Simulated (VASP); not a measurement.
# Hf6TaO16 (a cell with a defect) in VASP: notebook

The runs below take Hf6TaO16 (a cell with a defect) through single point, with LDA, r2SCAN.

All numbers are computed with VASP 6.6.1; they aren't measurements. Logs are shortened: lines on timing, memory, paths and dates and some standing lists are left out, and cuts for length are marked.

## 1. The cell of the first run

The cell holds a defect, 23 atoms: a = 7.471 Å, b = 6.784 Å, c = 7.336 Å, α = 63.75°, β = 65.72°, γ = 61.72°.

## 2. Single point, LDA

The input, INCAR:

```
SYSTEM = Hf6TaO16
ALGO     = Normal         ! electronic algorithm
EDIFF    = 1E-6           ! SCF threshold, eV
ENCUT    = 520            ! plane-wave cutoff, eV
GGA_COMPAT= .False.      
ISIF     = 2              ! what is computed and relaxed
ISMEAR   = -1             ! smearing method
LASPH    = .True.         ! aspherical terms in the spheres
LCHARG   = .False.        ! write CHGCAR
LREAL    = .False.        ! projectors in reciprocal space
LWAVE    = .False.        ! write WAVECAR
NBANDS   = 100            ! bands
NELECT   = 170.0        
NELM     = 120            ! most SCF steps
PREC     = Accurate       ! precision mode
SIGMA    = 0.01           ! smearing width, eV
```

The input, KPOINTS:

```
Automatic mesh
0
Gamma
  1 1 1
  0.25 0.25 0.25
```

The input, POSCAR:

```
Hf6TaO16
1.0
   -0.8929106200      5.2124939800      5.2775973300
    4.2687115500      0.0000000000      5.2725637200
    5.1616221700      5.2124939800     -0.0050336100
Hf Ta O
6 1 16
Direct
    0.4475376100      0.2586626700      0.0224525800
    0.9234112300      0.7753713000      0.5076214300
    0.0210635600      0.7751987100      0.9335925200
    0.0577377000      0.2375725700      0.4865106300
    0.5529953400      0.7312949200      0.9730941400
    0.9877334700      0.2223813400      0.0520793500
    0.4968253100      0.3026804100      0.4580587200
    0.0893240600      0.8719035000      0.6101374200
    0.6647280500      0.3291863100      0.0677927700
    0.1008417700      0.4125376500      0.1336783200
    0.6124359700      0.9439196700      0.6423422600
    0.3498534800      0.6437854800      0.9276431000
    0.8547353500      0.1714023400      0.3790230900
    0.3928842200      0.1390528400      0.3541476400
    0.8983302400      0.5807726800      0.8622245300
    0.3033390000      0.0143709100      0.0658228600
    0.8237795400      0.5165676800      0.5464978800
    0.0703888500      0.1128630300      0.7988279900
    0.5590035600      0.5826084100      0.2830046400
    0.1991217400      0.4869096700      0.4648179100
    0.6993114100      0.9637360400      0.9651228600
    0.4339479500      0.3486630500      0.7129528600
    0.9566457500      0.8768696900      0.1914539900
```

Potentials or basis: VASP PAW LDA potentials, release 64 (Hf_pv, Ta_pv, O).

On the command line:

```bash
cat potpaw_LDA.64/Hf_pv/POTCAR potpaw_LDA.64/Ta_pv/POTCAR potpaw_LDA.64/O/POTCAR > POTCAR
mpirun -np 1 vasp_std > vasp.out
```

OUTCAR:

```text
SYSTEM = Hf6TaO16
   EDIFF = 1E-6
   ENCUT = 520
   ISIF = 2
   ISMEAR = -1
   LASPH = .True.
   LREAL = .False.
   NELECT = 170.0
   NELM = 120
   PREC = Accurate

 ion  position               nearest neighbor table
   1  0.448  0.259  0.022-  21 2.06   9 2.07  22 2.11  14 2.12  12 2.20  10 2.22  16 2.23   5 3.43
                             4 3.45   3 3.46   6 3.47   5 3.49   7 3.51
   2  0.923  0.775  0.508-  23 2.05  11 2.07  17 2.08  20 2.09   8 2.12  13 2.29  15 2.31   4 3.35
                             5 3.39   6 3.42   7 3.48   3 3.49   4 3.65
   3  0.021  0.775  0.934-   8 2.07  21 2.09  23 2.09  10 2.17  12 2.17  18 2.20  15 2.24   6 3.39
                             4 3.41   1 3.46   2 3.49   5 3.53   6 3.56
   4  0.058  0.238  0.487-  17 1.95  18 2.09  14 2.16   8 2.16  13 2.25  10 2.27  20 2.31   2 3.35
                             3 3.41   7 3.42   1 3.45   6 3.49   2 3.65
   5  0.553  0.731  0.973-  19 2.05  12 2.05  16 2.09  11 2.19  15 2.21  21 2.28   9 2.29   2 3.39
                             1 3.43   6 3.46   7 3.47   1 3.49   3 3.53
   6  0.988  0.222  0.052-  18 2.06  16 2.12  13 2.12  15 2.13   9 2.13  23 2.19  10 2.21   3 3.39
                             2 3.42   5 3.46   1 3.47   4 3.49   3 3.56   7 3.63
   7  0.497  0.303  0.458-  22 1.86  19 1.91  20 1.96  14 2.11  11 2.13  13 2.28   9 2.57   4 3.42
                             5 3.47   2 3.48   1 3.51   6 3.63
   8  0.089  0.872  0.610-   3 2.07   2 2.12   4 2.16
   9  0.665  0.329  0.068-   1 2.07   6 2.13   5 2.29   7 2.57
  10  0.101  0.413  0.134-   3 2.17   6 2.21   1 2.22   4 2.27
  11  0.612  0.944  0.642-   2 2.07   7 2.13   5 2.19
  12  0.350  0.644  0.928-   5 2.05   3 2.17   1 2.20
  13  0.855  0.171  0.379-   6 2.12   4 2.25   7 2.28   2 2.29
  14  0.393  0.139  0.354-   7 2.11   1 2.12   4 2.16
  15  0.898  0.581  0.862-   6 2.13   5 2.21   3 2.24   2 2.31
  16  0.303  0.014  0.066-   5 2.09   6 2.12   1 2.23
  17  0.824  0.517  0.546-   4 1.95   2 2.08
  18  0.070  0.113  0.799-   6 2.06   4 2.09   3 2.20
  19  0.559  0.583  0.283-   7 1.91   5 2.05
  20  0.199  0.487  0.465-   7 1.96   2 2.09   4 2.31
  21  0.699  0.964  0.965-   1 2.06   3 2.09   5 2.28
  22  0.434  0.349  0.713-   7 1.86   1 2.11
  23  0.957  0.877  0.191-   2 2.05   3 2.09   6 2.19

  LATTYP: Found a base centered monoclinic cell.
 ALAT       =    10.3232492488
 B/A-ratio  =     1.0098552993
 C/A-ratio  =     0.6571515129
 COS(beta)  =    -0.6284796796

  Lattice vectors:

 A1 = (  -5.1616221700,   5.2124939800,   0.0050336100)
 A2 = (  -5.1616221700,  -5.2124939800,   0.0050336100)
 A3 = (   4.2687115500,   0.0000000000,   5.2725637200)

Analysis of symmetry for initial positions (statically):
=====================================================================
 Subroutine PRICEL returns:
 Original cell was already a primitive cell.

 Routine SETGRP: Setting up the symmetry group for a
 base centered monoclinic supercell.

 Subroutine GETGRP returns: Found  1 space group operations
[... 157 lines left out ...]
  volume/ion in A,a.u.               =      12.35        83.31
  Fermi-wavevector in a.u.,A,eV,Ry     =   1.379799  2.607441 25.903371  1.903844
  Thomas-Fermi vector in A             =   2.504735
   LORBIT       =      0    0 simple, 1 ext, 2 COOP (PROOUT), +10 PAW based schemes
   GGA     = CA    functional components
   LHFCALC =     F    Hartree Fock is set to
   AEXX    =    0.0000 exact exchange contribution
   IVDW    =     0    specifies the selected vdW correction
   LEPSILON=     F    determine dielectric tensor
   LRPA    =     F    only Hartree local field effects (RPA)
 non-spin polarized calculation
  energy-cutoff  :      520.00
  volume of cell :      283.94
 maximum number of plane-waves:      7636
 NGX is ok and might be reduce to    56
   NGX = 27   NGY = 25   NGZ = 27

 number of electron     170.0000012 magnetization

 Free energy of the ion-electron system (eV)
  ---------------------------------------------------
  ext. energy  EPLUGINS =         0.00000000
  ---------------------------------------------------
  free energy    TOTEN  =      -233.98236451 eV

  energy without entropy =     -233.98236451  energy(sigma->0) =     -233.98236451

 E-fermi :   2.1916     XC(G=0): -11.4732

 val. band max:        1.9187892112   @ k =   0.2500   0.2500   0.2500
 cond. band min:       5.5799868473   @ k =  -0.0000  -0.2500  -0.0000
 fundamental gap:      3.6611976361
 Fermi energy:         2.1915729248

 k-point     1 :       0.2500    0.2500    0.2500
  band No.  band energies     occupation
      1     -32.2516      2.00000
      2     -32.1786      2.00000
      3     -32.1142      2.00000
      4     -27.6540      2.00000
      5     -27.5991      2.00000
      6     -27.5573      2.00000
[... 89 lines left out ...]
     96       7.5703      0.00000
     97       7.7399      0.00000

 k-point     2 :      -0.0000   -0.2500   -0.0000
  band No.  band energies     occupation
      1     -32.2518      2.00000
      2     -32.1786      2.00000
      3     -32.1139      2.00000
      4     -27.6512      2.00000
      5     -27.5962      2.00000
      6     -27.5558      2.00000
[... 89 lines left out ...]
     96       7.4986      0.00000
     97       7.8028      0.00000
 [bands above 97 left out]

------------------------ aborting loop because EDIFF is reached ----------------------------------------

  FORCE on cell =-STRESS in cart. coord.  units (eV):
  Direction    XX          YY          ZZ          XY          YZ          ZX
  --------------------------------------------------------------------------------------
  -------------------------------------------------------------------------------------
  Total        0.3434943      0.4347237     -3.3692864     -0.9724045      0.0939420     -3.3267529
  in kB        1.9382233      2.4529997    -19.0117521     -5.4869522      0.5300829    -18.7717502
  external PRESSURE =      -4.8735097 kB  Pullay stress =       0.0000000 kB

 VOLUME and BASIS-vectors are now :
 -----------------------------------------------------------------------------
  energy-cutoff  :      520.00
  volume of cell :      283.94
      direct lattice vectors                 reciprocal lattice vectors
    -0.892910620  5.212493980  5.277597330    -0.096792351  0.095923372  0.078363895
     4.268711550  0.000000000  5.272563720     0.096977163 -0.095923372  0.111147536
     5.161622170  5.212493980 -0.005033610     0.096792351  0.095923372 -0.078363895

 POSITION                                       TOTAL-FORCE (eV/Angst)
 -----------------------------------------------------------------------------------
      0.82044      2.44982      3.72563         0.041675      0.050910      0.131983
      5.10546      7.45925      8.95903        -0.103013     -0.026563     -0.062974
      8.10914      4.97614      4.19375        -0.044316     -0.089397      0.164665
      3.47376      2.83689      1.55488         0.173927      0.098340      0.090932
      7.65066      7.95473      6.76939        -0.024807      0.261002      0.057439
      0.33614      5.42002      6.38512         0.043966     -0.004703     -0.125973
[... 15 lines left out ...]
      4.78086      5.97821      4.12496        -0.007655      0.333310     -0.280108
      3.87712      5.98446      9.67118         0.040041      0.106044      0.108070
 -----------------------------------------------------------------------------------
    total drift:                                0.000325     -0.000093      0.000970

  FREE ENERGIE OF THE ION-ELECTRON SYSTEM (eV)
  ---------------------------------------------------
  free  energy   TOTEN  =      -233.9823645137 eV

  energy  without entropy=     -233.9823645137  energy(sigma->0) =     -233.98236451
```

OSZICAR:

```text
N       E                     dE             d eps       ncg     rms          rms(c)
DAV:   1     0.125354785215E+04    0.12535E+04   -0.96532E+04   400   0.169E+03
DAV:   2    -0.183169461132E+03   -0.14367E+04   -0.14028E+04   496   0.442E+02
DAV:   3    -0.276064574285E+03   -0.92895E+02   -0.92399E+02   448   0.106E+02
DAV:   4    -0.278144479893E+03   -0.20799E+01   -0.20727E+01   488   0.163E+01
DAV:   5    -0.278189671759E+03   -0.45192E-01   -0.45126E-01   464   0.226E+00    0.142E+02
DAV:   6    -0.235594689857E+03    0.42595E+02   -0.26629E+02   424   0.483E+01    0.118E+02
DAV:   7    -0.234372664038E+03    0.12220E+01   -0.18567E+01   464   0.155E+01    0.706E+01
DAV:   8    -0.234141981497E+03    0.23068E+00   -0.22969E+00   512   0.605E+00    0.163E+01
DAV:   9    -0.233988800966E+03    0.15318E+00   -0.71219E-01   496   0.328E+00    0.385E+00
DAV:  10    -0.233982769450E+03    0.60315E-02   -0.58189E-02   480   0.905E-01    0.121E+00
DAV:  11    -0.233982339430E+03    0.43002E-03   -0.13242E-02   472   0.426E-01    0.247E-01
DAV:  12    -0.233982347518E+03   -0.80887E-05   -0.15172E-03   544   0.180E-01    0.100E-01
DAV:  13    -0.233982359735E+03   -0.12217E-04   -0.20386E-04   496   0.582E-02    0.498E-02
DAV:  14    -0.233982364058E+03   -0.43225E-05   -0.31925E-05   464   0.216E-02    0.179E-02
DAV:  15    -0.233982364546E+03   -0.48854E-06   -0.11312E-05   456   0.128E-02    0.842E-03
DAV:  16    -0.233982364514E+03    0.32458E-07   -0.12929E-06   272   0.551E-03
   1 F= -.23398236E+03 E0= -.23398236E+03  d E =-.581263E-12
```

Wall time 2.8 min (1 thread of Intel Xeon 8259CL, shared host); peak memory 0.33 GiB.

What came out:

```
Free energy   : -233.9824 eV
Largest force : 0.740 eV/Å
```

Forces on the atoms (eV/Å):
```
Hf   0.042  0.051  0.132
Hf  -0.103 -0.027 -0.063
Hf  -0.044 -0.089  0.165
Hf   0.174  0.098  0.091
Hf  -0.025  0.261  0.057
Hf   0.044 -0.005 -0.126
Ta  -0.044  0.062  0.061
O    0.441 -0.191 -0.259
O   -0.092 -0.101  0.060
O   -0.266 -0.015  0.029
O   -0.129  0.260  0.088
O    0.238  0.205 -0.168
O   -0.269  0.039  0.115
O    0.280 -0.494  0.215
O    0.234  0.010 -0.098
O   -0.081 -0.093  0.166
O   -0.332  0.498  0.434
O    0.168 -0.206 -0.208
O   -0.328 -0.456 -0.233
O    0.022 -0.146 -0.207
O    0.039 -0.101 -0.078
O   -0.008  0.333 -0.280
O    0.040  0.106  0.108
```

Caveat: the k points lie up to 1.11 Å⁻¹ apart; the cell carries a net charge on a neutralising background, which shifts energy and pressure; the cell is charged against a uniform background, so pressure and absolute levels hang on convention; spin-orbit coupling is left out, which moves the levels of the heavy elements.

(Part 1 of 3 ends here.)
